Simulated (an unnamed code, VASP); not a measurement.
## Te2Mo in two plane-wave programs

Aim: how closely do two programs agree when they are given the same cell, functional and k mesh?

Program: the unnamed code. Level of theory: plane waves, with VASP 6.6.1 beside it; relaxation of cell and atoms at LDA. Results are calculated unless marked as measured.

**1. Starting point**

It takes space group P-3m1 (No. 164, trigonal). The conventional cell has a = 3.472 Å, b = 3.472 Å, c = 23.042 Å, α = 90.00°, β = 90.00°, γ = 120.00°. Nearest to Te lie 3 Mo at 2.70 Å. Nearest to Te lie 3 Mo at 2.69 Å. Nearest to Mo lie 6 Te at 2.69 to 2.70 Å. Farther neighbours and most contacts between anions are not listed.

**2. VASP: relaxation of cell and atoms, LDA**

The relaxed volume is the usual yardstick between codes: its relative difference is about their pressure difference at one cell divided by the bulk modulus.

Lines of VASP's logs that name or quote its potential files are left out.

Contents of INCAR:

```
SYSTEM = Te2Mo
PREC = Accurate
ENCUT = 450
EDIFF = 1E-07
NELM = 120
ISMEAR = 0
SIGMA = 0.02
LREAL = .FALSE.
ALGO = Normal
GGA = CA
NBANDS = 32
LASPH = .TRUE.
LORBIT = 11
LWAVE = .FALSE.
LCHARG = .FALSE.
KPAR = 4
IBRION = 2
NSW = 60
ISIF = 3
EDIFFG = -0.01
POTIM = 0.4
```

Contents of POSCAR:

```
Te2Mo
1.0
    3.4721054072      0.0000000000      0.0000000000
   -1.7360527036      3.0069314833      0.0000000000
    0.0000000000      0.0000000000     23.0415079051
Te Mo
4 2
Direct
    0.3333333330      0.6666666670      0.0708739377
    0.6666666670      0.3333333330      0.7729962667
    0.6666666670      0.3333333330      0.9291260623
    0.3333333330      0.6666666670      0.2270037333
    0.3333333330      0.6666666670      0.8509271733
    0.6666666670      0.3333333330      0.1490728267
```

Contents of KPOINTS:

```
Automatic mesh
0
Gamma
8 8 1
0 0 0
```

The projector-augmented-wave data sets are Te and Mo_sv (LDA family, release 64).

Launch:

```bash
mpirun -np 4 vasp_std
```

Numbers of over 12 decimals in the logs are rounded to 6 here.

The log of the run:

```text
[banner, memory and clock lines left out]
running    4 mpi-ranks, on    1 nodes
 distrk:  each k-point on    1 cores,    4 groups
 distr:  one band on    1 cores,    1 groups

 POSCAR found type information on POSCAR TeMo
 POSCAR found :  2 types and       6 ions
 LDA part: xc-table for (Slater(with rela. corr.)+CA(PZ))
 , standard interpolation
 POSCAR, INCAR and KPOINTS ok, starting setup
 FFT: planning ... GRIDC
 FFT: planning ... GRID_SOFT
 FFT: planning ... GRID
 WAVECAR not read
 entering main loop
       N       E                     dE             d eps       ncg     rms          rms(c)
DAV:   1     0.361474618956E+03    0.36147E+03   -0.24849E+04   808   0.122E+03
DAV:   2    -0.185933317020E+02   -0.38007E+03   -0.37094E+03   776   0.302E+02
DAV:   3    -0.415501022073E+02   -0.22957E+02   -0.22659E+02   792   0.633E+01
DAV:   4    -0.424877766658E+02   -0.93767E+00   -0.93400E+00   928   0.123E+01
DAV:   5    -0.425022660799E+02   -0.14489E-01   -0.14481E-01   824   0.175E+00    0.235E+01
DAV:   6    -0.415684042975E+02    0.93386E+00   -0.68112E+00   776   0.145E+01    0.878E+00
DAV:   7    -0.415183851404E+02    0.50019E-01   -0.65334E+00   720   0.114E+01    0.644E+00
DAV:   8    -0.411101146219E+02    0.40827E+00   -0.15076E+00   768   0.620E+00    0.290E+00
DAV:   9    -0.411190203695E+02   -0.89057E-02   -0.32062E-01   848   0.250E+00    0.148E+00
DAV:  10    -0.411038374849E+02    0.15183E-01   -0.73694E-02   784   0.149E+00    0.308E-01
DAV:  11    -0.411040338189E+02   -0.19633E-03   -0.40505E-03   872   0.321E-01    0.274E-01
DAV:  12    -0.411040177220E+02    0.16097E-04   -0.69631E-04   800   0.125E-01    0.167E-01
DAV:  13    -0.411040223440E+02   -0.46219E-05   -0.11039E-04   808   0.503E-02    0.124E-01
DAV:  14    -0.411040392408E+02   -0.16897E-04   -0.26060E-04   696   0.725E-02    0.215E-02
[...]
DAV:  18    -0.411043774494E+02   -0.54007E-04   -0.56545E-06   672   0.679E-03    0.235E-02
DAV:  19    -0.411044530697E+02   -0.75620E-04   -0.44577E-06   712   0.844E-03    0.419E-03
DAV:  20    -0.411044848271E+02   -0.31757E-04   -0.21650E-06   688   0.495E-03    0.564E-03
DAV:  21    -0.411044914968E+02   -0.66698E-05   -0.36800E-07   592   0.190E-03    0.615E-03
DAV:  22    -0.411044927836E+02   -0.12867E-05   -0.53717E-08   528   0.765E-04    0.388E-03
DAV:  23    -0.411044933394E+02   -0.55581E-06   -0.64381E-08   440   0.124E-03    0.149E-03
DAV:  24    -0.411044934940E+02   -0.15463E-06   -0.32083E-08   472   0.614E-04    0.494E-04
DAV:  25    -0.411044935263E+02   -0.32255E-07   -0.64974E-09   416   0.333E-04
   1 F= -.41104494E+02 E0= -.41104494E+02  d E =-.411045E+02
 curvature:   0.00 expect dE= 0.000E+00 dE for cont linesearch  0.000E+00
 trial: gam= 0.00000 g(F)=  0.643E-05 g(S)=  0.698E-04 ort = 0.000E+00 (trialstep = 0.100E+01)
 search vector abs. value=  0.762E-04
 bond charge predicted
       N       E                     dE             d eps       ncg     rms          rms(c)
DAV:   1    -0.411053173297E+02   -0.82384E-03   -0.17989E-02   664   0.103E+00    0.287E-01
DAV:   2    -0.411048752535E+02    0.44208E-03   -0.83078E-03   736   0.528E-01    0.149E-01
DAV:   3    -0.411045201379E+02    0.35512E-03   -0.26331E-03   712   0.229E-01    0.906E-02
DAV:   4    -0.411044996085E+02    0.20529E-04   -0.14172E-04   688   0.595E-02    0.285E-02
DAV:   5    -0.411044864017E+02    0.13207E-04   -0.91144E-05   768   0.539E-02    0.197E-02
DAV:   6    -0.411044843642E+02    0.20375E-05   -0.12339E-05   824   0.153E-02    0.356E-03
DAV:   7    -0.411044842883E+02    0.75903E-07   -0.12646E-06   768   0.678E-03    0.252E-03
DAV:   8    -0.411044843168E+02   -0.28520E-07   -0.80095E-08   448   0.151E-03
   2 F= -.41104484E+02 E0= -.41104484E+02  d E =0.920950E-05
 trial-energy change:    0.000009  1 .order    0.000005   -0.000076    0.000087
 step:   0.4319(harm=  0.4680)  dis= 0.00014  next Energy=   -41.104510 (dE=-0.161E-04)
 bond charge predicted
       N       E                     dE             d eps       ncg     rms          rms(c)
DAV:   1    -0.411047764563E+02   -0.29217E-03   -0.58135E-03   664   0.588E-01    0.162E-01
DAV:   2    -0.411046361046E+02    0.14035E-03   -0.26990E-03   736   0.300E-01    0.843E-02
DAV:   3    -0.411045206574E+02    0.11545E-03   -0.84855E-04   712   0.130E-01    0.516E-02
DAV:   4    -0.411045145258E+02    0.61316E-05   -0.45341E-05   664   0.335E-02    0.164E-02
DAV:   5    -0.411045103816E+02    0.41441E-05   -0.29347E-05   768   0.307E-02    0.110E-02
DAV:   6    -0.411045103307E+02    0.50991E-07   -0.38171E-06   752   0.856E-03    0.199E-03
DAV:   7    -0.411045103956E+02   -0.64986E-07   -0.35750E-07   592   0.377E-03
   3 F= -.41104510E+02 E0= -.41104510E+02  d E =-.168694E-04
 curvature:  -0.23 expect dE=-0.960E-06 dE for cont linesearch -0.928E-08
 trial: gam= 0.03122 g(F)=  0.288E-05 g(S)=  0.124E-05 ort = 0.174E-05 (trialstep = 0.886E+00)
 search vector abs. value=  0.431E-05
 reached required accuracy - stopping structural energy minimisation
```

From OUTCAR (step 2):

```text
ion  position               nearest neighbor table
   1  0.333  0.667  0.071-   6 2.70   6 2.70   6 2.70   4 3.60
   2  0.667  0.333  0.773-   5 2.69   5 2.69   5 2.69   3 3.60
   3  0.667  0.333  0.929-   5 2.70   5 2.70   5 2.70   2 3.60
   4  0.333  0.667  0.227-   6 2.69   6 2.69   6 2.69   1 3.60
   5  0.333  0.667  0.851-   2 2.69   2 2.69   2 2.69   3 2.70   3 2.70   3 2.70
   6  0.667  0.333  0.149-   4 2.69   4 2.69   4 2.69   1 2.70   1 2.70   1 2.70

  LATTYP: Found a hexagonal cell.
 ALAT       =     3.4721054072
 C/A-ratio  =     6.6361775358

 Subroutine GETGRP returns: Found 12 space group operations
 (whereof 12 operations were pure point group operations)

The static configuration has the point symmetry D_3d.

 Found     10 irreducible k-points:

   k-points           NKPTS =     10   k-points in BZ     NKDIM =     10   number of bands    NBANDS=     32

   dimension x,y,z NGX =    24 NGY =   24 NGZ =  160
   dimension x,y,z NGXF=    48 NGYF=   48 NGZF=  320

   ENCUT  =  450.0 eV  33.07 Ry    5.75 a.u.   6.01  6.01 39.85*2*pi/ulx,y,z

   NELECT =      52.0000    total number of electrons

 k-points in reciprocal lattice and weights: Automatic mesh
   0.00000000  0.00000000  0.00000000       0.016
   0.12500000  0.00000000  0.00000000       0.094
   0.25000000  0.00000000  0.00000000       0.094
   0.37500000  0.00000000  0.00000000       0.094
   0.50000000  0.00000000  0.00000000       0.047
   0.12500000  0.12500000  0.00000000       0.094
   0.25000000  0.12500000  0.00000000       0.188
   0.37500000  0.12500000  0.00000000       0.188
   0.25000000  0.25000000  0.00000000       0.094
   0.37500000  0.25000000  0.00000000       0.094

 average (electrostatic) potential at core
       1 -91.8724       2 -91.8534       3 -91.8724       4 -91.8534       5 -78.3746
       6 -78.3746

 E-fermi :   3.3024

 k-point     1 :       0.0000    0.0000    0.0000
  band No.  band energies     occupation
    ...
     22       2.0950      2.00000
     23       2.1159      2.00000
     24       2.1159      2.00000
     25       2.2087      2.00000
     26       3.0916      2.00000
     27       6.1897      0.00000
     28       6.1897      0.00000
     29       6.2937      0.00000
     30       6.2937      0.00000
     31       6.5119      0.00000
    ...

 k-point     2 :       0.1250    0.0000    0.0000
  band No.  band energies     occupation
    ...
     22       1.8366      2.00000
     23       2.0143      2.00000
     24       2.2635      2.00000
     25       2.2925      2.00000
     26       2.9758      2.00000
     27       5.4736      0.00000
     28       5.5034      0.00000
     29       5.5490      0.00000
     30       5.5893      0.00000
     31       5.9584      0.00000
    ...

 k-point     3 :       0.2500    0.0000    0.0000
  band No.  band energies     occupation
    ...
     22       1.9505      2.00000
     23       1.9536      2.00000
     24       1.9969      2.00000
     25       2.0494      2.00000
     26       2.2088      2.00000
     27       4.4113      0.00000
     28       4.6904      0.00000
     29       5.1519      0.00000
     30       5.2087      0.00000
     31       5.3541      0.00000
    ...

  Total       -0.0080900     -0.0080900      0.0078896     -0.0000000      0.0000000     -0.0000000
  in kB       -0.0539075     -0.0539075      0.0525724     -0.0000000      0.0000000     -0.0000000
  external PRESSURE =      -0.0184142 kB  Pullay stress =       0.0000000 kB

  energy-cutoff  :      450.00
  volume of cell :      240.44
      direct lattice vectors                 reciprocal lattice vectors
     3.471528371 -0.000000000 -0.000000000     0.288057562  0.166310111 -0.000000000
    -1.735764186  3.006431756  0.000000000     0.000000000  0.332620223 -0.000000000
     0.000000000  0.000000000 23.037616379     0.000000000 -0.000000000  0.043407269

 POSITION                                       TOTAL-FORCE (eV/Angst)
 -----------------------------------------------------------------------------------
     -0.00000      2.00429      1.63291         0.000000     -0.000000     -0.001050
      1.73576      1.00214     17.80802        -0.000000      0.000000     -0.005998
      1.73576      1.00214     21.40471         0.000000      0.000000      0.001050
     -0.00000      2.00429      5.22960         0.000000     -0.000000      0.005998
     -0.00000      2.00429     19.60338        -0.000000     -0.000000      0.000495
      1.73576      1.00214      3.43424        -0.000000      0.000000     -0.000495
 -----------------------------------------------------------------------------------
    total drift:                                0.000000     -0.000000     -0.000000

  FREE ENERGIE OF THE ION-ELECTRON SYSTEM (eV)
  ---------------------------------------------------
  free  energy   TOTEN  =       -41.1045103956 eV

  energy  without entropy=      -41.1045103956  energy(sigma->0) =      -41.10451040

 reached required accuracy - stopping structural energy minimisation

 total charge
# of ion       s       p       d       tot
------------------------------------------
    1        1.392   1.995   0.073   3.459
    2        1.390   2.003   0.070   3.463
    3        1.392   1.995   0.073   3.459
    4        1.390   2.003   0.070   3.463
    5        2.264   6.156   4.043  12.463
    6        2.264   6.156   4.043  12.463
--------------------------------------------------
tot         10.091  20.309   8.370  38.770

[... 3 further parts left out ...]
```

CONTCAR:

```
Te2Mo
   1.00000000000000
     3.4715283714279352   -0.0000000000000000   -0.0000000000000000
    -1.7357641857139676    3.0064317556644702    0.0000000000000000
     0.0000000000000000    0.0000000000000000   23.0376163791419231
  Te              Mo
     4     2
Direct
     0.3333333329999988    0.6666666670000012    0.0708800940146389
     0.6666666670000012    0.3333333329999988    0.7729975370117096
     0.6666666670000012    0.3333333329999988    0.9291199059853611
     0.3333333329999988    0.6666666670000012    0.2270024629882905
     0.3333333329999988    0.6666666670000012    0.8509291777422782
     0.6666666670000012    0.3333333329999988    0.1490708222577218
```

This run has no spin polarisation, although Mo can carry a moment. The run keeps the 12 symmetry operations of its start, so it cannot find a distortion of lower symmetry.

(Part 1 of 2 ends here.)

[Lines on the potential files, build, host, timing and source positions are cut from VASP's logs without a mark.]

[Logs are printed without paths, hosts, clocks, repeated set-up lines and the standing remarks that a program may print on its own settings, such as how far it seeks lower states.]

[Hosts, paths, dates, database ids (printed as entryN), source tags and the programs' standing remarks are cut or masked in the printed files.]
